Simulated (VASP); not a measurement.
A run of VASP 6.6.1 is set up as follows.

INCAR

```
ALGO = Fast
EDIFF = 1E-7
ENCUT = 520
GGA = PE
ISIF = 2
ISMEAR = 1
LASPH = True
LCHARG = False
LREAL = False
LWAVE = False
NBANDS = 28
NELM = 100
PREC = Accurate
SIGMA = 0.2
```

The input KPOINTS:

```
k-points
0
Gamma
  5 5 5
```

File POSCAR:

```
Rb3Sn
1.0
    0.0000000000      4.6585840000      4.6585840000
    4.6585840000      0.0000000000      4.6585840000
    4.6585840000      4.6585840000      0.0000000000
Sn Rb
1 3
Direct
    0.0000000000      0.0000000000      0.0000000000
    0.5000000000      0.5000000000      0.5000000000
    0.7500000000      0.7500000000      0.7500000000
    0.2510732875      0.2510732875      0.2489267125
```

Potentials or basis: VASP PAW PBE potentials, release 64 (Sn_d, Rb_sv).

Command:

```console
$ cat potpaw_PBE.64/Sn_d/POTCAR potpaw_PBE.64/Rb_sv/POTCAR > POTCAR
$ mpirun -np 1 vasp_std > vasp.out
```

(1) Predict the band gap on the k mesh.

(2) Estimate the largest force.

Answers

(1) none (metal or under the smearing width).

(2) 0.010 eV/Å.

Cost: the PBE single point behind this (4 atoms in its input) took 7.4 min (wall time) on one MPI rank of Intel Xeon Platinum 8488C (Sapphire Rapids). The host was shared with other jobs.
